## Aluminium: right under pressure, too stiff in shear

PBE puts the bulk modulus of aluminium within 4 % of experiment and $C_{44}$ a third too high. The other shear stiffness, $C'=(C_{11}-C_{12})/2$, errs the same way: 30.2 GPa computed, 23 GPa measured.

### Measured values

The numbers come from the experimental column of "The interpretation of polycrystalline coherent inelastic neutron scattering from aluminium" (2013, doi:10.1107/S0021889813023728), which took them from earlier work. The paper's own neutron run at 10 K concerns phonons, so that temperature does not carry over to them; the paper states neither a temperature nor an error for these values.

| quantity, as the paper describes it | measured | unit | conditions | method | source |
| --- | --- | --- | --- | --- | --- |
| a: cubic lattice constant | 4.0495 | Å | – | literature experiment | earlier work, as cited there |
| bulk modulus: bulk modulus | 76.9 | GPa | – | literature experiment | earlier work, as cited there |
| elastic constant: C11 | 107 | GPa | – | literature experiment | earlier work, as cited there |
| elastic constant: C12 | 61 | GPa | – | literature experiment | earlier work, as cited there |
| elastic constant: C44 | 29 | GPa | – | literature experiment | earlier work, as cited there |

The set is consistent. $C_{11}$ and $C_{12}$ give a bulk modulus of 76.3 GPa, and all three constants give a Voigt shear modulus of 26.6 GPa, against 26.1 GPa listed. A misprinted $C_{44}$ is therefore unlikely.

Handbook values, as recalled, are near 107, 61 and 28 GPa for $C_{11}$, $C_{12}$ and $C_{44}$ at room temperature, and near 114, 62 and 32 GPa in the cold. The listed data thus look like room-temperature ones, while the cold set is the fairer match for static nuclei.

### Plan

All runs used VASP. LDA was expected to bind too tightly and RPBE too loosely, with PBE between them; PBEsol and AM05 are built with solids in mind. D3(BJ) adds a pairwise attraction that is hard to justify in a metal, where electrons screen it. r2SCAN tests a dearer class of functional. Bulk moduli come from seven volumes each, elastic constants from stresses under small strains.

In the PBE elastic run, the first step relaxes the cell and the second (`IBRION = 6` with `ISIF = 3`) strains it. The mesh and `SIGMA = 0.2` matter most, because shear distorts the Fermi surface. The constants stand under `TOTAL ELASTIC MODULI` in kBar; dividing by ten gives GPa.

Input:

```
=== INCAR.step1 ===
  PREC = Accurate
  ENCUT = 600
  EDIFF = 1E-8
  ISMEAR = 1
  SIGMA = 0.2
  LREAL = False
  LASPH = True
  NELM = 80
  ALGO = Normal
  ISIF = 3
  LWAVE = False
  LCHARG = False
  GGA = PE
  KPAR = 2
  IBRION = 2
  NSW = 40
  EDIFFG = -0.002
=== INCAR.step2 ===
  PREC = Accurate
  ENCUT = 600
  EDIFF = 1E-8
  ISMEAR = 1
  SIGMA = 0.2
  LREAL = False
  LASPH = True
  NELM = 80
  ALGO = Normal
  ISIF = 3
  LWAVE = False
  LCHARG = False
  GGA = PE
  KPAR = 2
  IBRION = 6
  NFREE = 2
  POTIM = 0.015
  NSW = 1
=== KPOINTS ===
regular mesh
0
Gamma
  30 30 30
=== POSCAR at the start ===
Al
1.0
    0.0000000000      2.0196414341      2.0196414341
    2.0196414341      0.0000000000      2.0196414341
    2.0196414341      2.0196414341      0.0000000000
  Al
     1
Direct
     0.0000000000000000    0.0000000000000000    0.0000000000000000
=== PAW datasets ===
Al (PBE set)
```

Command:

```
cp INCAR.step1 INCAR
mpirun -np 2 vasp_std > vasp.out
cp CONTCAR POSCAR
cp INCAR.step2 INCAR
mpirun -np 2 vasp_std > vasp.out
```

Printed output ([...] marks what is left out):

```
--- OSZICAR ---
[last line of the first step]
   2 F= -.37464235E+01 E0= -.37465375E+01  d E =-.295236E-06
--- OUTCAR ---
The static configuration has the point symmetry O_h .
 Subroutine INISYM returns: Found 48 space group operations
 Found    752 irreducible k-points:
   k-points           NKPTS =    752   k-points in BZ     NKDIM =    752   number of bands    NBANDS=      5
[...]
 TOTAL ELASTIC MODULI (kBar)
 Direction    XX          YY          ZZ          XY          YZ          ZX
 XX        1182.1910    577.7505    577.7505     -0.0000     -0.0000     -0.0000
 YY         577.7505   1182.1910    577.7505      0.0000     -0.0000     -0.0000
 ZZ         577.7505    577.7505   1182.1910     -0.0000      0.0000     -0.0000
 XY          -0.0000      0.0000     -0.0000    387.3682     -0.0000      0.0000
 YZ          -0.0000     -0.0000      0.0000     -0.0000    387.3682      0.0000
 ZX          -0.0000     -0.0000     -0.0000      0.0000      0.0000    387.3682
[...]
```

Time: 8.9 min of wall time (18 min of CPU time) on 2 MPI ranks of Intel Xeon 6975P-C (Granite Rapids), shared host; peak memory 1.3 GiB.

PBEsol repeats this at its own, smaller cell. Its relaxation took a single step, which is why the printed energy change equals the whole energy.

The input, as changes against the previous one (- removed, + added):

```diff
-INCAR.step1: GGA = PE
+INCAR.step1: GGA = PS
-INCAR.step2: GGA = PE
+INCAR.step2: GGA = PS
-POSCAR: 0.00000 2.01964 2.01964
-POSCAR: 2.01964 0.00000 2.01964
-POSCAR: 2.01964 2.01964 0.00000
+POSCAR: 0.00000 2.00782 2.00782
+POSCAR: 2.00782 0.00000 2.00782
+POSCAR: 2.00782 2.00782 0.00000
```

Launched with:

```
cp INCAR.step1 INCAR
mpirun -np 2 vasp_std > vasp.out
cp CONTCAR POSCAR
cp INCAR.step2 INCAR
mpirun -np 2 vasp_std > vasp.out
```

What it prints ([...] marks what is left out):

```
--- OSZICAR ---
[last line of the first step]
   1 F= -.40926935E+01 E0= -.40928049E+01  d E =-.409269E+01
--- OUTCAR ---
The static configuration has the point symmetry O_h .
 Subroutine INISYM returns: Found 48 space group operations
 Found    752 irreducible k-points:
   k-points           NKPTS =    752   k-points in BZ     NKDIM =    752   number of bands    NBANDS=      5
[...]
 TOTAL ELASTIC MODULI (kBar)
 Direction    XX          YY          ZZ          XY          YZ          ZX
 XX        1251.9189    611.2761    611.2761      0.0000     -0.0000     -0.0000
 YY         611.2761   1251.9189    611.2761     -0.0000      0.0000      0.0000
 ZZ         611.2761    611.2761   1251.9189     -0.0000      0.0000     -0.0000
 XY           0.0000     -0.0000     -0.0000    434.1081      0.0000      0.0000
 YZ          -0.0000      0.0000      0.0000      0.0000    434.1081      0.0000
 ZX          -0.0000      0.0000     -0.0000      0.0000      0.0000    434.1081
[...]
```

The run used 7.3 min of wall time (14 min of CPU time) on 2 MPI ranks of Intel Xeon 6975P-C (Granite Rapids), shared host; peak memory 1.2 GiB.

Elastic constants with LDA and r2SCAN were planned but did not finish in time, so the shear problem is seen with two functionals only.

### Results

The comparison sets every level beside experiment.

| quantity | level | computed | measured | computed − measured | CPU time in min (processor) |
| --- | --- | --- | --- | --- | --- |
| lattice constant a (Å) | PBE, coarse k mesh, 300 eV, fewer-electron or softer datasets where they exist | 4.041 | 4.0495 | −0.008 (−0.2 %) | – |
|  | LDA | 3.984 |  | −0.065 (−1.6 %) | – |
|  | PBE | 4.039 |  | −0.010 (−0.3 %) | – |
|  | PBE+D3(BJ) | 3.982 |  | −0.067 (−1.7 %) | – |
|  | PBEsol | 4.016 |  | −0.034 (−0.8 %) | – |
|  | r2SCAN | 3.989 |  | −0.061 (−1.5 %) | – |
|  | RPBE | 4.061 |  | +0.012 (+0.3 %) | – |
|  | AM05 | 4.007 |  | −0.042 (−1.0 %) | – |
| bulk modulus (GPa) | PBE, coarse k mesh, 300 eV, fewer-electron or softer datasets where they exist (equation of state) | 80.4 | 76.9 | +3.5 (+4.6 %) | 0.065 (Xeon 6975P) |
|  | LDA (equation of state) | 86.0 |  | +9.1 (+11.8 %) | 0.79 (Xeon 8488C) |
|  | PBE (equation of state) | 79.6 |  | +2.7 (+3.6 %) | 0.45 (Xeon 6975P) |
|  | PBE+D3(BJ) (equation of state) | 87.8 |  | +10.9 (+14.2 %) | 0.41 (Xeon 6975P) |
|  | PBE (elastic tensor) | 77.9 |  | +1.0 (+1.3 %) | 18 (Xeon 6975P) |
|  | PBEsol (equation of state) | 84.0 |  | +7.1 (+9.3 %) | 0.39 (Xeon 6975P) |
|  | PBEsol (elastic tensor) | 82.5 |  | +5.6 (+7.3 %) | 14 (Xeon 6975P) |
|  | r2SCAN (equation of state) | 92.8 |  | +15.9 (+20.6 %) | 7.5 (EPYC 9R14) |
| elastic constant C11 (GPa) | PBE | 118.2 | 107 | +11.2 (+10.5 %) | 18 (Xeon 6975P) |
|  | PBEsol | 125.2 |  | +18.2 (+17.0 %) | 14 (Xeon 6975P) |
| elastic constant C12 (GPa) | PBE | 57.8 | 61 | −3.2 (−5.3 %) | 18 (Xeon 6975P) |
|  | PBEsol | 61.1 |  | +0.1 (+0.2 %) | 14 (Xeon 6975P) |
| elastic constant C44 (GPa) | PBE | 38.7 | 29 | +9.7 (+33.6 %) | 18 (Xeon 6975P) |
|  | PBEsol | 43.4 |  | +14.4 (+49.7 %) | 14 (Xeon 6975P) |

**Lattice constant.** PBE lies 0.010 Å below the measured value, but part of that agreement is probably owed to temperature, if the listed cell, like the elastic constants, is a room-temperature one. The cold cell, as recalled, is about 4.03 Å, and zero-point motion accounts for roughly another 0.3 %, which puts the target for static nuclei near 4.02 Å. PBEsol (4.016 Å) then lies closest, and PBE (4.039 Å) is about 0.5 % too large. LDA, PBE+D3(BJ) and r2SCAN remain about 1 % short, and RPBE is about 1 % too large.

**Bulk modulus.** PBE's small excess may be temperature alone, since the recalled cold constants give a bulk modulus of about 79 GPa. Much of the larger excess at the other levels follows the cells. Relaxed volumes at the five levels with a full-mesh equation of state are 0.8 to 4.9 % below that of the 4.05 Å reference cell, and the fitted pressure derivatives run from 4.0 to 5.0. Carried to the reference volume with these figures, the moduli would be roughly 69 to 77 GPa. That about halves the spread and removes the excess, so the high value of r2SCAN, for one, reflects its small cell. The elastic runs, with a denser mesh (30 against 16 points along each axis) and a wider smearing (0.2 against 0.1 eV), give bulk moduli lower by 1.7 GPa for PBE and 1.5 GPa for PBEsol, so the two routes agree to about 2 %. The equation of state took 7.5 CPU minutes with r2SCAN and less than one with each of the other functionals, a gap too wide to blame on the different processors.

**Elastic constants.** PBEsol's match for $C_{12}$ is a cancellation: its bulk modulus and its $C'$ are both too high, and the two errors enter $C_{12}$ with opposite signs. The paper notes that a pair potential cannot capture the inequality of $C_{12}$ and $C_{44}$. Measured, they differ by 32 GPa; PBE gives 19.1 GPa and PBEsol 17.7 GPa, so the effect is present but too small.

### Why shear misses

Temperature explains some of it. Against the recalled cold values, PBE is only about 4 % high in $C_{11}$, yet still some 7 GPa high in $C_{44}$; PBEsol is about 11 GPa high. A cramped cell cannot be PBE's trouble, since its cell is slightly larger than the cold one, though it probably adds to PBEsol's excess.

Sampling is a serious suspect. PBE values for $C_{44}$ usually lie, as recalled, around 30 to 35 GPa, so 38.7 GPa may be partly a fault of the run. The coarse PBE settings moved the bulk modulus by only 0.8 GPa, but uniform compression is a mild test of a mesh. Repeating the strains with denser meshes and a narrower smearing would show how much of the excess survives.

The paper's empirical potentials, run in GULP, cannot arbitrate: before refitting to the neutron data, their $C_{44}$ ranges from 16 to 109 GPa.

### What the measurement decides

The measured constants show that both elastic runs are too stiff in shear and, if the recalled cold values hold, by more than warming accounts for. They cannot say whether the functional or the Fermi-surface sampling is responsible, and the good bulk modulus does not help, because it contains no shear.
